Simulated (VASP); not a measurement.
# As8BrO11 (a cell with a defect) (Arsenolite) in VASP: further runs

Runs on As8BrO11 (a cell with a defect) (Arsenolite). Level: PBE. Tasks: single point.

Program: VASP 6.6.1. These are calculated values, not measurements. Logs are shortened: lines on timing, memory, paths and dates and some standing lists are left out, and cuts for length are marked.

### Step 1. The structure

The cell holds a defect, 20 atoms: a = 7.830 Å, b = 7.830 Å, c = 7.830 Å, α = 60.00°, β = 60.00°, γ = 60.00°.

### Step 2. Single point, PBE

The input, INCAR:

```
SYSTEM = As8BrO11
PREC     = Accurate       ! precision mode
ENCUT    = 520            ! plane-wave cutoff, eV
EDIFF    = 1E-6           ! SCF threshold, eV
ISMEAR   = -1             ! smearing method
SIGMA    = 0.01           ! smearing width, eV
LREAL    = Auto         
LASPH    = .TRUE.         ! aspherical terms in the spheres
NELM     = 100            ! most SCF steps
ALGO     = Fast           ! electronic algorithm
ISIF     = 2              ! what is computed and relaxed
LWAVE    = .FALSE.        ! write WAVECAR
LCHARG   = .FALSE.        ! write CHGCAR
GGA      = PE             ! functional
NBANDS   = 72             ! bands
NELECT   = 112.0
```

The input, KPOINTS:

```
Automatic mesh
0
G
  3 3 3
  0 0 0
```

The input, POSCAR:

```
As8BrO11
1.0
    0.0000000000      5.5367150000      5.5367150000
    5.5367150000      0.0000000000      5.5367150000
    5.5367150000      5.5367150000      0.0000000000
As Br O
8 1 11
Direct
    0.3882974868      0.3932803072      0.3932803072
    0.4304151121      0.8608493720      0.8608493720
    0.4000641056      0.3918431853      0.8080286035
    0.8218826506      0.4123135270      0.9439211719
    0.8251418988      0.3932803072      0.3932803072
    0.8478861440      0.8608493720      0.8608493720
    0.4000641056      0.8080286035      0.3918431853
    0.8218826506      0.9439211719      0.4123135270
    0.9636645244      0.5363354756      0.5363354756
    0.3355393831      0.6712280677      0.3121611691
    0.5688887987      0.9311112013      0.9311112013
    0.6810713801      0.3121611691      0.6712280677
    0.5643359628      0.9354953656      0.5740459879
    0.3355393831      0.3121611691      0.6712280677
    0.9261226838      0.5740459879      0.9354953656
    0.6810713801      0.6712280677      0.3121611691
    0.3265615069      0.6734384931      0.6734384931
    0.5643359628      0.5740459879      0.9354953656
    0.6911121966      0.3088878034      0.3088878034
    0.9261226838      0.9354953656      0.5740459879
```

Potentials or basis: VASP PAW PBE potentials, release 64 (As, Br, O).

Launch:

```sh
> cat potpaw_PBE.64/As/POTCAR potpaw_PBE.64/Br/POTCAR potpaw_PBE.64/O/POTCAR > POTCAR
> mpirun -np 1 vasp_std > vasp.out
```

OUTCAR:

```text
SYSTEM = As8BrO11
   PREC = Accurate
   ENCUT = 520
   EDIFF = 1E-6
   ISMEAR = -1
   LREAL = Auto
   LASPH = .TRUE.
   NELM = 100
   ISIF = 2
   GGA = PE
   NELECT = 112.0

 ion  position               nearest neighbor table
   1  0.388  0.393  0.393-  10 1.81  14 1.81  19 1.95   9 2.71
   2  0.430  0.861  0.861-  11 1.81  13 1.85  18 1.85
   3  0.400  0.392  0.808-  12 1.82  14 1.82  17 1.82
   4  0.822  0.412  0.944-  15 1.78  18 1.78  19 2.34   9 2.61
   5  0.825  0.393  0.393-  12 1.81  16 1.81  19 1.95   9 2.71
   6  0.848  0.861  0.861-  11 1.81  15 1.85  20 1.85
   7  0.400  0.808  0.392-  10 1.82  16 1.82  17 1.82
   8  0.822  0.944  0.412-  20 1.78  13 1.78  19 2.34   9 2.61
   9  0.964  0.536  0.536-   4 2.61   8 2.61   5 2.71   1 2.71
  10  0.336  0.671  0.312-   1 1.81   7 1.82
  11  0.569  0.931  0.931-   2 1.81   6 1.81
  12  0.681  0.312  0.671-   5 1.81   3 1.82
  13  0.564  0.935  0.574-   8 1.78   2 1.85
  14  0.336  0.312  0.671-   1 1.81   3 1.82
  15  0.926  0.574  0.935-   4 1.78   6 1.85
  16  0.681  0.671  0.312-   5 1.81   7 1.82
  17  0.327  0.673  0.673-   3 1.82   7 1.82
  18  0.564  0.574  0.935-   4 1.78   2 1.85
  19  0.691  0.309  0.309-   1 1.95   5 1.95   4 2.34   8 2.34
  20  0.926  0.935  0.574-   8 1.78   6 1.85

  LATTYP: Found a face centered cubic cell.
 ALAT       =    11.0734300000

  Lattice vectors:

 A1 = (   0.0000000000,   5.5367150000,   5.5367150000)
 A2 = (   5.5367150000,   0.0000000000,   5.5367150000)
 A3 = (   5.5367150000,   5.5367150000,   0.0000000000)

Analysis of symmetry for initial positions (statically):
=====================================================================
 Subroutine PRICEL returns:
 Original cell was already a primitive cell.

 Routine SETGRP: Setting up the symmetry group for a
 face centered cubic supercell.

 Subroutine GETGRP returns: Found  4 space group operations
 (whereof  4 operations were pure point group operations)
 out of a pool of 48 trial point group operations.

The static configuration has the point symmetry C_2v.

Analysis of symmetry for dynamics (positions and initial velocities):
=====================================================================
 Subroutine PRICEL returns:
 Original cell was already a primitive cell.

 Routine SETGRP: Setting up the symmetry group for a
 face centered cubic supercell.

 Subroutine GETGRP returns: Found  4 space group operations
 (whereof  4 operations were pure point group operations)
 out of a pool of 48 trial point group operations.

The dynamic configuration has the point symmetry C_2v.

 Subroutine INISYM returns: Found  4 space group operations
 (whereof  4 operations are pure point group operations),
 and found     1 'primitive' translations

----------------------------------------------------------------------------------------

                                     Primitive cell

  volume of cell :     339.4584

  direct lattice vectors                    reciprocal lattice vectors
     0.000000000  5.536715000  5.536715000    -0.090306256  0.090306256  0.090306256
     5.536715000  0.000000000  5.536715000     0.090306256 -0.090306256  0.090306256
     5.536715000  5.536715000  0.000000000     0.090306256  0.090306256 -0.090306256

  length of vectors
     7.830097444  7.830097444  7.830097444     0.156415023  0.156415023  0.156415023

  position of ions in fractional coordinates (direct lattice)
     0.388297487  0.393280307  0.393280307
     0.430415112  0.860849372  0.860849372
     0.400064106  0.391843185  0.808028603
     0.821882651  0.412313527  0.943921172
     0.825141899  0.393280307  0.393280307
     0.847886144  0.860849372  0.860849372
[... 12 lines left out ...]
     0.691112197  0.308887803  0.308887803
     0.926122684  0.935495366  0.574045988

  ion indices of the primitive-cell ions
   primitive index   ion index
                 1           1
                 2           2
                 3           3
                 4           4
                 5           5
                 6           6
[... 12 lines left out ...]
                19          19
                20          20

----------------------------------------------------------------------------------------

 KPOINTS: Automatic mesh

Automatic generation of k-mesh.
 Grid dimensions read from file:
 generate k-points for:    3    3    3

 Generating k-lattice:

  Cartesian coordinates                     Fractional coordinates (reciprocal lattice)
    -0.030102085  0.030102085  0.030102085     0.333333333  0.000000000  0.000000000
     0.030102085 -0.030102085  0.030102085     0.000000000  0.333333333  0.000000000
     0.030102085  0.030102085 -0.030102085     0.000000000  0.000000000  0.333333333

  Length of vectors
     0.052138341  0.052138341  0.052138341

  Shift w.r.t. Gamma in fractional coordinates (k-lattice)
     0.000000000  0.000000000  0.000000000

 Subroutine IBZKPT returns following result:
 ===========================================

 Found      8 irreducible k-points:

 Following reciprocal coordinates:
            Coordinates               Weight
  0.000000  0.000000  0.000000      1.000000
  0.333333  0.000000  0.000000      4.000000
  0.000000  0.333333  0.000000      4.000000
  0.333333  0.333333  0.000000      4.000000
  0.000000  0.333333  0.333333      2.000000
 -0.333333  0.333333  0.000000      8.000000
  0.000000 -0.333333  0.333333      2.000000
  0.333333 -0.333333 -0.333333      2.000000
   k-points           NKPTS =      8   k-points in BZ     NKDIM =      8   number of bands    NBANDS=     72
   number of dos      NEDOS =    301   number of ions     NIONS =     20
   total plane-waves  NPLWV = 216000
   dimension x,y,z NGX =    60 NGY =   60 NGZ =   60
   dimension x,y,z NGXF=   120 NGYF=  120 NGZF=  120
   ions per type =               8   1  11
   NGX,Y,Z   is equivalent  to a cutoff of  12.74, 12.74, 12.74 a.u.
   NGXF,Y,Z  is equivalent  to a cutoff of  25.48, 25.48, 25.48 a.u.
 SYSTEM =  As8BrO11
   PREC   = accura    normal or accurate (medium, high low for compatibility)
   ISTART =      0    job   : 0-new  1-cont  2-samecut
   ICHARG =      2    charge: 1-file 2-atom 10-const
   ISPIN  =      1    spin polarized calculation?
   LNONCOLLINEAR =      F non collinear calculations
   LSORBIT =      F    spin-orbit coupling
   LASPH  =      T    aspherical Exc in radial PAW
   ENCUT  =  520.0 eV  38.22 Ry    6.18 a.u.  14.56 14.56 14.56*2*pi/ulx,y,z
   NELM   =    100;   NELMIN=  2; NELMDL= -5     # of ELM steps
   EDIFF  = 0.1E-05   stopping-criterion for ELM
   LREAL  =      T    real-space projection
   EDIFFG = 0.1E-04   stopping-criterion for IOM
   NSW    =      0    number of steps for IOM
   IBRION =     -1    ionic relax: 0-MD 1-quasi-New 2-CG
   NFREE  =      0    steps in history (QN), initial steepest desc. (CG)
   ISIF   =      2    stress and relaxation
   ISYM   =      2    0-nonsym 1-usesym 2-fastsym
   POTIM  = 0.5000    time-step for ionic-motion
   TEBEG  =    0.0;   TEEND  =   0.0 temperature during run
   PSTRESS=    0.0 pullay stress
   NELECT =     112.0000    total number of electrons
   NUPDOWN=      -1.0000    fix difference up-down
   EMIN   =  10.00;   EMAX   =-10.00  energy-range for DOS
   EFERMI =   0.00;   METHOD = LEGACY
   ISMEAR =    -1;   SIGMA  =   0.01  broadening in eV -4-tet -1-fermi 0-gaus
   EFERMI_NEDOS =   21; number of points for ismear=-14 and -15
   IALGO  =     68    algorithm
   IMIX   =      4    mixing-type and parameters
     AMIX     =   0.40;   BMIX     =  1.00
     AMIX_MAG =   1.60;   BMIX_MAG =  1.00
  volume/ion in A,a.u.               =      16.97       114.54
  Fermi-wavevector in a.u.,A,eV,Ry     =   1.131233  2.137720 17.411209  1.279688
  Thomas-Fermi vector in A             =   2.267931
   LORBIT       =      0    0 simple, 1 ext, 2 COOP (PROOUT), +10 PAW based schemes
   GGA     = PE    functional components
   LHFCALC =     F    Hartree Fock is set to
   AEXX    =    0.0000 exact exchange contribution
   IVDW    =     0    specifies the selected vdW correction
   LEPSILON=     F    determine dielectric tensor
   LRPA    =     F    only Hartree local field effects (RPA)
 non-spin polarized calculation
 RMM-DIIS sequential band-by-band and
  energy-cutoff  :      520.00
  volume of cell :      339.46
 maximum number of plane-waves:      9185
 NGX is ok and might be reduce to    60
   NGX = 29   NGY = 29   NGZ = 29

 number of electron     111.9999994 magnetization

 Free energy of the ion-electron system (eV)
  ---------------------------------------------------
  ext. energy  EPLUGINS =         0.00000000
  ---------------------------------------------------
  free energy    TOTEN  =      -117.30520404 eV

  energy without entropy =     -117.30520404  energy(sigma->0) =     -117.30520404

 E-fermi :   1.7556     XC(G=0):  -8.8551

 val. band max:        1.5081360311   @ k =   0.0000   0.0000   0.0000
 cond. band min:       4.4419610708   @ k =   0.0000   0.0000   0.0000
 fundamental gap:      2.9338250397
 Fermi energy:         1.7555872384

 k-point     1 :       0.0000    0.0000    0.0000
  band No.  band energies     occupation
      1     -18.5756      2.00000
      2     -17.9456      2.00000
      3     -17.4336      2.00000
      4     -17.2006      2.00000
      5     -17.0077      2.00000
      6     -16.8715      2.00000
[... 60 lines left out ...]
     67       7.2486      0.00000
     68       7.3245      0.00000

 k-point     2 :       0.3333    0.0000    0.0000
  band No.  band energies     occupation
      1     -18.5302      2.00000
      2     -18.0061      2.00000
      3     -17.4460      2.00000
      4     -17.2351      2.00000
      5     -17.0139      2.00000
      6     -16.8642      2.00000
[... 415 lines left out ...]
     67       6.8434      0.00000
     68       7.5230      0.00000

 k-point     8 :       0.3333   -0.3333   -0.3333
  band No.  band energies     occupation
      1     -18.4852      2.00000
      2     -18.0672      2.00000
      3     -17.4618      2.00000
      4     -17.2569      2.00000
      5     -17.0416      2.00000
      6     -16.8450      2.00000
[... 60 lines left out ...]
     67       7.2774      0.00000
     68       7.3890      0.00000
 [bands above 68 left out]

------------------------ aborting loop because EDIFF is reached ----------------------------------------

  FORCE on cell =-STRESS in cart. coord.  units (eV):
  Direction    XX          YY          ZZ          XY          YZ          ZX
  --------------------------------------------------------------------------------------
  -------------------------------------------------------------------------------------
  Total        2.4768500      2.3892296      2.3892296     -0.0000000      4.7396816      0.0000000
  in kB       11.6902496     11.2766985     11.2766985     -0.0000000     22.3703741      0.0000000
  external PRESSURE =      11.4145488 kB  Pullay stress =       0.0000000 kB

 VOLUME and BASIS-vectors are now :
 -----------------------------------------------------------------------------
  energy-cutoff  :      520.00
  volume of cell :      339.46
      direct lattice vectors                 reciprocal lattice vectors
     0.000000000  5.536715000  5.536715000    -0.090306256  0.090306256  0.090306256
     5.536715000  0.000000000  5.536715000     0.090306256 -0.090306256  0.090306256
     5.536715000  5.536715000  0.000000000     0.090306256  0.090306256 -0.090306256

 POSITION                                       TOTAL-FORCE (eV/Angst)
 -----------------------------------------------------------------------------------
      4.35496      4.32737      4.32737        -0.220517     -0.113947     -0.113947
      9.53256      7.14936      7.14936         0.113812     -0.173130     -0.173130
      6.64335      6.68887      4.38456         0.174087      0.168546     -0.168546
      7.50909      9.77675      6.83339        -0.218038      0.138522     -0.138522
      4.35496      6.74606      6.74606        -0.220517      0.113947      0.113947
      9.53256      9.46078      9.46078         0.113812      0.173130      0.173130
[... 12 lines left out ...]
      3.42045      5.53672      5.53672        -0.009095      0.000000     -0.000000
      8.35790      8.30601     10.30725         0.024351      0.085825      0.070616
 -----------------------------------------------------------------------------------
    total drift:                               -0.008980     -0.000004     -0.000004

  FREE ENERGIE OF THE ION-ELECTRON SYSTEM (eV)
  ---------------------------------------------------
  free  energy   TOTEN  =      -117.3052040361 eV

  energy  without entropy=     -117.3052040361  energy(sigma->0) =     -117.30520404
```

Run time: 3.8 min. Hardware: 1 thread of Intel Xeon Platinum 8488C (Sapphire Rapids), shared host; peak memory 0.53 GiB.

Results:

* Free energy: -117.3052 eV
* Largest force: 0.295 eV/Å
* Band gap on the k mesh: 2.93 eV, direct

Forces on the atoms (eV/Å):
```
As  -0.221 -0.114 -0.114
As   0.114 -0.173 -0.173
As   0.174  0.169 -0.169
As  -0.218  0.139 -0.139
As  -0.221  0.114  0.114
As   0.114  0.173  0.173
As   0.174 -0.169  0.169
As  -0.218 -0.139  0.139
Br   0.008  0.000  0.000
O    0.008 -0.088  0.019
O    0.088  0.000  0.000
O    0.008  0.088 -0.019
O    0.024 -0.071 -0.086
O    0.008  0.019 -0.088
O    0.024  0.071  0.086
O    0.008 -0.019  0.088
O    0.085  0.000  0.000
O    0.024 -0.086 -0.071
O   -0.009  0.000  0.000
O    0.024  0.086  0.071
```

Levels at points of the mesh, in eV from the valence-band top:
```
           k point  band 54  band 55  band 56  band 57  band 58  band 59
(0.00, 0.00, 0.00)    -0.53    -0.53     0.00     2.93     3.10     3.38
```

Caveat: the cell carries a net charge on a neutralising background, which shifts energy and pressure; the cell is charged against a uniform background, so pressure and absolute levels hang on convention. A hybrid or GW would open this gap; PBE tends to underestimate it.

[end of part 1 of 2]
